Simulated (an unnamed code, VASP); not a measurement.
# AlRu in two plane-wave programs, part 2 of 2

Wanted: the spread between two codes on one cell, functional and k mesh. The cell is taken from a series of runs on this material, whose earlier steps may have relaxed, scaled, displaced or heated it; both programs get it as it stands.

VASP 6.6.1 and the unnamed code.

So far: The structure; VASP: zone-centre phonons, PBEsol.

## Step 3: unnamed code: zone-centre phonons, PBEsol

Level of this step: the unnamed code beside VASP: Kohn-Sham DFT, plane waves, PBEsol (unnamed code).

The unnamed code runs on its PAW soft_1 files.

The same cell, functional, mesh and smearing now go to the unnamed code, which takes its cutoff from its data sets.

input.yaml

```yaml
crystal:
  lattice:
    - [2.9459437248, 0.0, 0.0]
    - [0.0, 2.9459437248, 0.0]
    - [0.0, 0.0, 2.9459437248]
  atoms:
    - { symbol: Al, position: [0.0, 0.0, 0.0] }
    - { symbol: Ru, position: [0.5, 0.5, 0.5] }
kpoints:
  mp_grid: { grid: [16, 16, 16] }
hamiltonian:
  xc: pbesol
  pseudopotentials: { kind: paw, paw: { folder: soft_1 }, xc_functional: pbe }
scf:
  occupations: { method: methfessel_paxton, width: 0.2 }
output:
  eigenvalues: true
phonons:
  method: dfpt
  qmesh: [4, 4, 4]
  temperatures: { t_max: 1000, t_step: 50 }
  qpath:
    path:
      - [[0.0, 0.0, 0.0], [0.0, 0.5, 0.0], [0.5, 0.5, 0.0], [0.0, 0.0, 0.0], [0.5, 0.5, 0.5], [0.0, 0.5, 0.0]]
      - [[0.5, 0.5, 0.5], [0.5, 0.5, 0.0]]
    npoints: 10
```

Run with:

```
$ dft run input.yaml --threads 4 --pin off --max-ram 10240MiB --backend cpu --events-out ev --progress --plain --runs-dir out
```

Numbers of over 12 decimals in the logs are rounded to 6 here.

The log of the run:

```text
Engine: dft, aarch64-unknown-linux-gnu
Pseudopotentials: kind: paw
Pseudopotential: Al, paw, valence charge 3, recommended cutoff 420 eV (normal), soft_1/Al.paw
Pseudopotential: Ru, paw, valence charge 16, recommended cutoff 420 eV (normal), soft_1/Ru.paw
Functional definition: PBEsol
  exchange = pbesol_x
  correlation = pbesol_c
Crystal: 2 atoms, lattice volume = 25.567 Å³
Basis set: ecut = 420 eV, 485 PW (Γ), exchange–correlation on 40×40×40 points (8 copies of the dense FFT grid, shifted against one another)
Bands: 14, of which v1, the nominal top of the filled ones, is band 10 counted from 1 (9 counted from 0)
Symmetry: 48 space group operations
k-points: 165 of 4096
Non-local potential: Al, projectors of the file, l = 0: 2, l = 1: 2, l = 2: 1
Non-local potential: Ru, projectors of the file, l = 0: 3, l = 1: 2, l = 2: 2, l = 3: 1
PAW form: soft (Blöchl's): semilocal exchange-correlation on the pseudo side does not see the compensation charge
PAW frozen core: Al, regenerated for the run's functional, and the local potential with it (the file was generated under x = pbe(κ = 0.804, μ = 0.219515), c = pbe(β = 0.066725))
PAW frozen core: Ru, regenerated for the run's functional, and the local potential with it (the file was generated under x = pbe(κ = 0.804, μ = 0.219515), c = pbe(β = 0.066725))
PAW one-centre angular grid: Al, 110 points (default); XC on 64 Gauss nodes
PAW one-centre angular grid: Ru, 590 points (default); XC on 64 Gauss nodes
Initial density: superposition of atomic densities (chi_scale 0.1, normalization cell, long waves kept (reshape's long-wave potential 0.00 eV rms))
Initial wavefunctions: pseudopotential atomic-orbital guess
Functional: x = pbesol(κ = 0.804, μ = 0.123457), c = pbesol(β = 0.046)
SCF iter   1: F=—  HF=-6343.363922 eV  |F-HF|=—  |Δ(HF+E_count)|=         —  Δρ=1.18e-1  dr2=4.15e0  ethr=3.10e-3  ⟨swp⟩=4.9  Hψ=11347  notcnv=0
preconditioner: auto → none  [metal: Δε(μ)=0.018 eV  Ē_g=9.148 eV  σ=0.200 eV  W_gap=0.08  n_scr=6 (ndim 8)  ℏωp=24.4 eV  f_vac=0.000  D(μ)=1.33/eV (n_scr^D=18)  sad-step TF]
SCF iter   2: F=—  HF=-6342.699540 eV  |F-HF|=—  |Δ(HF+E_count)|=   6.64e-1  S|Δr|=    0.00e0  Δρ=7.02e-2  dr2=1.53e0  ethr=3.10e-3  ⟨swp⟩=2.9  Hψ=5261  notcnv=0  defer=16
SCF iter   3: F=—  HF=-6342.332696 eV  |F-HF|=—  |Δ(HF+E_count)|=   3.67e-1  S|Δr|=    0.00e0  Δρ=3.82e-3  dr2=3.32e-3  ethr=3.10e-3  ⟨swp⟩=2.1  Hψ=3872  notcnv=0  defer=16
SCF iter   4: F=—  HF=-6342.332376 eV  |F-HF|=—  |Δ(HF+E_count)|=   3.20e-4  S|Δr|=    0.00e0  Δρ=4.24e-4  dr2=8.68e-6  ethr=1.75e-5  ⟨swp⟩=1.7  Hψ=4070  notcnv=0  defer=16
SCF iter   5: F=—  HF=-6342.332387 eV  |F-HF|=—  |Δ(HF+E_count)|=   1.16e-5  S|Δr|=    0.00e0  Δρ=9.66e-5  dr2=1.79e-6  ethr=4.57e-8  ⟨swp⟩=2.0  Hψ=3845  notcnv=0  defer=16
SCF iter   6: F=—  HF=-6342.332385 eV  |F-HF|=—  |Δ(HF+E_count)|=   2.59e-6  S|Δr|=    0.00e0  Δρ=1.02e-5  dr2=2.62e-8  ethr=9.42e-9  ⟨swp⟩=2.4  Hψ=3594  notcnv=0  defer=16
SCF iter   7: F=-6342.332385 eV  HF=-6342.332385 eV  |F-HF|=3.64e-12  |Δ(HF+E_count)|=   6.26e-9  S|Δr|=    0.00e0  Δρ=3.66e-7  dr2=9.27e-12  ethr=1.00e-12  ⟨swp⟩=5.0  Hψ=11818  notcnv=0
the search or the solves at the SCF's close seem to have found levels that the self-consistency loop had missed (the run counts 1). By its estimate they hold under 1e-12 electrons; where the run keeps them, the occupations were computed again with them
SCF 1 converged in 7 iterations: F = -6342.332385 eV  dr2 = 9.27e-12
  greatest PAW one-centre occupation: 1.000 electrons in one spin orbital (limit 2), on the Ru atom at site 1 (counted from 0), in its partial waves of l = 0
phonons: the bands overlap, so this run is a metal and interpolates without the dipole-dipole term. If the crystal is really an insulator or semiconductor, its LO-TO splitting is missing
NSCF: frozen V_eff on 165 k-points
NSCF: frozen V_eff on 405 k-points
DFPT response loops at q = (0, 0, 0) (fractional): preconditioner auto → Kerker (q_TF=auto, 2.597 Å⁻¹) (partly filled bands, converged f_vac=0.000); β = 1.00, the filter's whole step (`scf.mixing.beta` (0.50) is not read by the response loops under this deck's `scf.mixing.preconditioner`; to damp them name `kerker` or `kerker_dos`, under which they read `scf.mixing.beta`, and type it under 1.00, their step now; both keys bind the ground state too); Broyden in place of MSR1
NSCF: frozen V_eff on 2592 k-points
DFPT response loops at q = (0, 0, 0.25) (fractional): mixed as the last ones told, above
NSCF: frozen V_eff on 1458 k-points
DFPT response loops at q = (0, 0, -0.5) (fractional): mixed as the last ones told, above
NSCF: frozen V_eff on 4608 k-points
DFPT response loops at q = (0, 0.25, 0.25) (fractional): mixed as the last ones told, above
NSCF: frozen V_eff on 2592 k-points
DFPT response loops at q = (0, 0.25, -0.5) (fractional): mixed as the last ones told, above
NSCF: frozen V_eff on 1458 k-points
DFPT response loops at q = (0, -0.5, -0.5) (fractional): mixed as the last ones told, above
NSCF: frozen V_eff on 4352 k-points
DFPT response loops at q = (0.25, 0.25, 0.25) (fractional): mixed as the last ones told, above
NSCF: frozen V_eff on 4608 k-points
DFPT response loops at q = (0.25, 0.25, -0.5) (fractional): mixed as the last ones told, above
NSCF: frozen V_eff on 2592 k-points
DFPT response loops at q = (0.25, -0.5, -0.5) (fractional): mixed as the last ones told, above
NSCF: frozen V_eff on 810 k-points
DFPT response loops at q = (-0.5, -0.5, -0.5) (fractional): mixed as the last ones told, above
SCF converged after 7 iterations
Stability not checked: this state was not tested for a lower state beside it, because cold or Methfessel-Paxton smearing, or corrected tetrahedra, fill the levels in a way that the test cannot read (fill_not_monotonic; see scf.lower_state_search)
Free energy (F): -6342.332385 eV
Harris-Foulkes:  -6342.332385 eV  (|F-HF|=3.64e-12)
Internal energy: -6342.331164 eV  (E = F + TS)
E sigma→0 (E₀):  -6342.332080 eV
Entropy (-TS):   -0.001221 eV (-0.610 meV/atom)
Fermi energy:    16.808993 eV
--- Per-component energies (eV) ---
  E_band       = -108.232109
  E_kinetic    = 490.517355
  E_local      = -1768.314036  (includes V_loc(G=0)·N_el)
  E_nonlocal   = 427.778713
  E_hartree    = 641.194079
  E_xc         = -209.208258
  E_vxc        = -247.375357  (∫ρ·V_xc dr)
  E_paw        = -3898.832531  (= ΣΔE_a)
  E_vpaw       = -293.227563  (= ΣTr[D̂ρ^β])
  E_aug_tail   = 0.000659  (compensation charges beyond the density's cutoff)
  E_ewald      = -2025.739581
  E_core_change = 0.272436  (= ΣΔE_core)
  E_smearing   = -0.001221  (= −TS)
  E_closure    = 0.000000  (closes the sum)
  Σ components = -6342.332385   (vs F -6342.332385, Δ=0.00e0)
--- Band table (eV; the first three rows and the last of 165) ---
  k-point 0: bands = [... 6 lower, 12.9413, 16.9985, 16.9985, 16.9985, 23.0856, 23.0856, 23.0856, 28.0203]
  k-point 1: bands = [... 6 lower, 12.9724, 16.8958, 16.8958, 17.0087, 22.7042, 23.2451, 23.2451, 27.8279]
  k-point 2: bands = [... 6 lower, 13.0512, 16.6253, 16.6253, 17.0377, 21.8411, 23.6852, 23.6852, 27.3153]
  k-point 164: bands = [... 6 lower, 11.8991, 18.5402, 18.5402, 19.6812, 21.0030, 21.0030, 21.0030, 25.8048]
--- Phonons (Γ-DFPT): 2 representative perturbations + reference (Σ response iterations 6) ---
  ASR residual: 1.574e-4 → 0.000e0 eV/Å²; symmetrization residual: 1.878e-6 eV/Å²
  ASR residual per site (eV/Å²): 2.62e-5 1.57e-4
  Γ frequencies (cm⁻¹): 0.00 0.00 0.00 340.72 340.72 340.72
--- Phonons (arbitrary-q DFPT): 10 irreducible q on the 4×4×4 mesh ---
  q = [0.0000, 0.0000, 0.0000] (star 1, of the zone-centre solve; hermiticity 4.13e-7, symmetrization 9.55e-13): -0.00 0.00 0.00 340.72 340.72 340.72
  q = [0.0000, 0.0000, 0.2500] (star 6, 4 solved perturbations in 4032 linear systems a pass and spin channel, the states on 1296 of 4096 k-point pairs; hermiticity 8.34e-7, symmetrization 3.49e-13): 113.74 113.74 161.57 328.56 328.56 340.24
  q = [0.0000, 0.0000, -0.5000] (star 3, 4 solved perturbations in 2268 linear systems a pass and spin channel, the states on 729 of 4096 k-point pairs; hermiticity 1.71e-8, symmetrization 9.67e-9): 173.51 173.51 227.03 309.75 309.75 354.11
  q = [0.0000, 0.2500, 0.2500] (star 12, 4 solved perturbations in 7056 linear systems a pass and spin channel, the states on 2304 of 4096 k-point pairs; hermiticity 4.15e-7, symmetrization 5.87e-14): 97.49 146.97 193.92 319.60 335.84 356.24
  q = [0.0000, 0.2500, -0.5000] (star 12, 6 solved perturbations on 1296 of 4096 k-point pairs; hermiticity 4.78e-8, symmetrization 1.97e-8): 139.58 167.31 185.92 306.56 354.17 371.10
  q = [0.0000, -0.5000, -0.5000] (star 3, 4 solved perturbations in 2268 linear systems a pass and spin channel, the states on 729 of 4096 k-point pairs; hermiticity 2.71e-7, symmetrization 3.03e-11): 110.46 110.46 203.55 300.23 383.67 383.67
  q = [0.2500, 0.2500, 0.2500] (star 8, 2 solved perturbations on 2176 of 4096 k-point pairs; hermiticity 3.73e-7, symmetrization 3.56e-13): 148.10 148.10 186.14 341.48 347.54 347.54
  q = [0.2500, 0.2500, -0.5000] (star 12, 4 solved perturbations in 7056 linear systems a pass and spin channel, the states on 2304 of 4096 k-point pairs; hermiticity 2.96e-7, symmetrization 1.86e-8): 152.86 158.48 189.69 332.47 352.97 371.80
  q = [0.2500, -0.5000, -0.5000] (star 6, 4 solved perturbations in 4032 linear systems a pass and spin channel, the states on 1296 of 4096 k-point pairs; hermiticity 3.71e-7, symmetrization 1.14e-8): 159.25 159.25 202.89 332.02 373.70 373.70
  q = [-0.5000, -0.5000, -0.5000] (star 1, 2 solved perturbations on 405 of 4096 k-point pairs; hermiticity 4.18e-10, symmetrization 2.09e-10): 192.28 192.28 192.28 359.74 359.74 359.74
  sum rule: each row above includes the acoustic sum rule's correction from the zone centre's row sums; it moved no ω² by more than (0.65 cm⁻¹)²
  mesh force constants: q→R imaginary residual 3.01e-18; ASR residual 1.574e-4 → 0.000e0 eV/Å²; symmetrization residual 1.421e-14 eV/Å²
  interpolated dispersion: 62 rows × 6 modes
  density of states and harmonic sums: on the 24×24×24 q-mesh, interpolated from the force constants of a 4×4×4 supercell (no non-analytic term)
  largest difference from the sums on the solved wave vectors: F 1.14e-2 eV, S 1.54e-5 and C_V 4.02e-6 eV/K
  zero-point energy: 0.093347 eV/cell   skipped modes (ω ≤ 0): 3   left out of the sums: 3.62e-5 of the cell's modes: C_V's classical limit lies that fraction below 3 k_B per atom; for a crystal, a wire or a layer, F and S can be off by more, and a phonons.interpolated_qmesh denser along its periods is the remedy for the sampling
```

Elapsed: 4.3 min, on 4 threads of Arm Neoverse V1, shared host; peak memory 2.1 GiB.

In the SCF lines HF is the Harris–Foulkes energy and dr2 the Hartree energy of the density residual, in eV; the loop may stop once dr2 is under the threshold and the program's other checks hold. Hψ counts applications of the Hamiltonian.

## Step 4: Comparison

Known differences besides the potentials themselves: VASP's run holds the zone centre alone; the data sets hold 19 valence electrons in the unnamed code (on its PAW soft_1 files) and 17 in VASP; the cutoff is 420 eV in the unnamed code and 500 eV in VASP; the unnamed code makes its cores anew for this functional, VASP keeps those of its PBE data sets. Total energies have different zeros and are not compared.

Compared:

```tsv
quantity	unnamed code	VASP	difference
optical mode 1 to 3 (cm⁻¹)	340.7	342.5	-0.52 %
```

Modes are paired by rising frequency, not by their patterns, so a pair may set unlike modes beside each other; they are those without the splitting of longitudinal modes.

## Step 5: Outcome

- r.m.s. difference of the optical zone-centre modes, each program's sorted by frequency (zone-centre phonons, PBEsol): 1.8 cm⁻¹
- difference in optical mode 1 to 3 (zone-centre phonons, PBEsol): -0.5 %

**Reading.** The r.m.s. difference of the optical zone-centre modes, each program's sorted by frequency is 1.8 cm⁻¹ (zone-centre phonons, PBEsol). The data sets hold unlike numbers of valence electrons (19 in the unnamed code and 17 in VASP), so part of the differences may come from the potentials. Among the rows given in per cent, the largest difference of the zone-centre phonons, PBEsol pair is in optical mode 1 to 3, -0.5 %. Such differences can come from data sets, numerical settings and the points named under the comparisons, not from the functional's error against experiment.

[Lines on the potential files, build, host, timing and source positions are cut from VASP's logs without a mark.]

[Logs are printed without paths, hosts, clocks, repeated set-up lines and the standing remarks that a program may print on its own settings, such as how far it seeks lower states.]

[Hosts, paths, dates, database ids (printed as entryN), source tags and the programs' standing remarks are cut or masked in the printed files.]

[VASP runs that did not converge can be left out without a line of their own.]
